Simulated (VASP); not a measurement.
# TlF in VASP 6.6.1, single-point calculation

INCAR

```
ENCUT = 520
ISMEAR = -1
SIGMA = 0.02
NSW = 0
PREC = Accurate
ISIF = 2
LASPH = .TRUE.
EDIFF = 1E-7
ISPIN = 2
IBRION = -1
LCHARG = .FALSE.
MAGMOM = 2 2
NBANDS = 17
LREAL = .FALSE.
NELM = 64
LWAVE = .FALSE.
GGA = PE
```

KPOINTS

```
KPOINTS created by Atomic Simulation Environment
0
Gamma
5 5 5
0 0 0
```

POSCAR

```
Tl F
 1.0000000000000000
     0.0000000000000000    2.7563566042409402    2.7563566042409402
     2.7563566042409402    0.0000000000000000    2.7563566042409402
     2.7563566042409402    2.7563566042409402    0.0000000000000000
 Tl  F
   1   1
Cartesian
 -0.0000000000000000  0.0000000000000000 -0.0000000000000000
  2.7563566042409402  2.7563566042409402  2.7563566042409402
```

The recommended PBE PAW datasets give the neutral cell 20 valence electrons.

Command

```
mpirun -np 1 vasp_std
```

**Question.** Predict the outcome of this run.

**Answer.** It converged. Results: pressure 3.4 GPa; magnetic moment of the cell 0.00 μB.

OSZICAR

```
N       E                     dE             d eps       ncg     rms          rms(c)
DAV:   1     0.101698790166E+03    0.10170E+03   -0.10774E+04   704   0.108E+03
DAV:   2    -0.387527386608E+01   -0.10557E+03   -0.10343E+03   783   0.260E+02
DAV:   3    -0.657039308137E+01   -0.26951E+01   -0.26894E+01   840   0.391E+01
DAV:   4    -0.658272291038E+01   -0.12330E-01   -0.12329E-01   862   0.290E+00
DAV:   5    -0.658282714242E+01   -0.10423E-03   -0.10423E-03   811   0.266E-01    0.173E+01
DAV:   6    -0.729809830027E+01   -0.71527E+00   -0.51700E+00   717   0.184E+01    0.577E+00
DAV:   7    -0.743514411857E+01   -0.13705E+00   -0.49062E-01   704   0.402E+00    0.182E+00
DAV:   8    -0.741935849827E+01    0.15786E-01   -0.33427E-02   695   0.142E+00    0.895E-01
DAV:   9    -0.741479841388E+01    0.45601E-02   -0.13702E-02   718   0.972E-01    0.193E-01
DAV:  10    -0.741461056519E+01    0.18785E-03   -0.14946E-03   705   0.230E-01    0.897E-02
DAV:  11    -0.741490480302E+01   -0.29424E-03   -0.28809E-04   714   0.134E-01    0.620E-02
DAV:  12    -0.741490385342E+01    0.94959E-06   -0.53254E-05   735   0.520E-02    0.195E-02
DAV:  13    -0.741490399508E+01   -0.14165E-06   -0.88297E-06   716   0.195E-02    0.859E-03
DAV:  14    -0.741490474897E+01   -0.75390E-06   -0.14376E-06   710   0.933E-03    0.279E-03
DAV:  15    -0.741490500133E+01   -0.25236E-06   -0.25419E-07   704   0.360E-03    0.111E-03
DAV:  16    -0.741490503410E+01   -0.32766E-07   -0.13856E-07   694   0.256E-03
   1 F= -.74149050E+01 E0= -.74149050E+01  d E =-.303764E-11  mag=     0.0000
```

On sound settings PBE gives a gap of 1.94 eV on its mesh and a pressure of 3.4 GPa for the intended cell.

The VASP run behind this (2 atoms in its input) needed 19 s (wall time) on one MPI rank of Intel Xeon Platinum 8488C. The host was shared, so the time is rough.
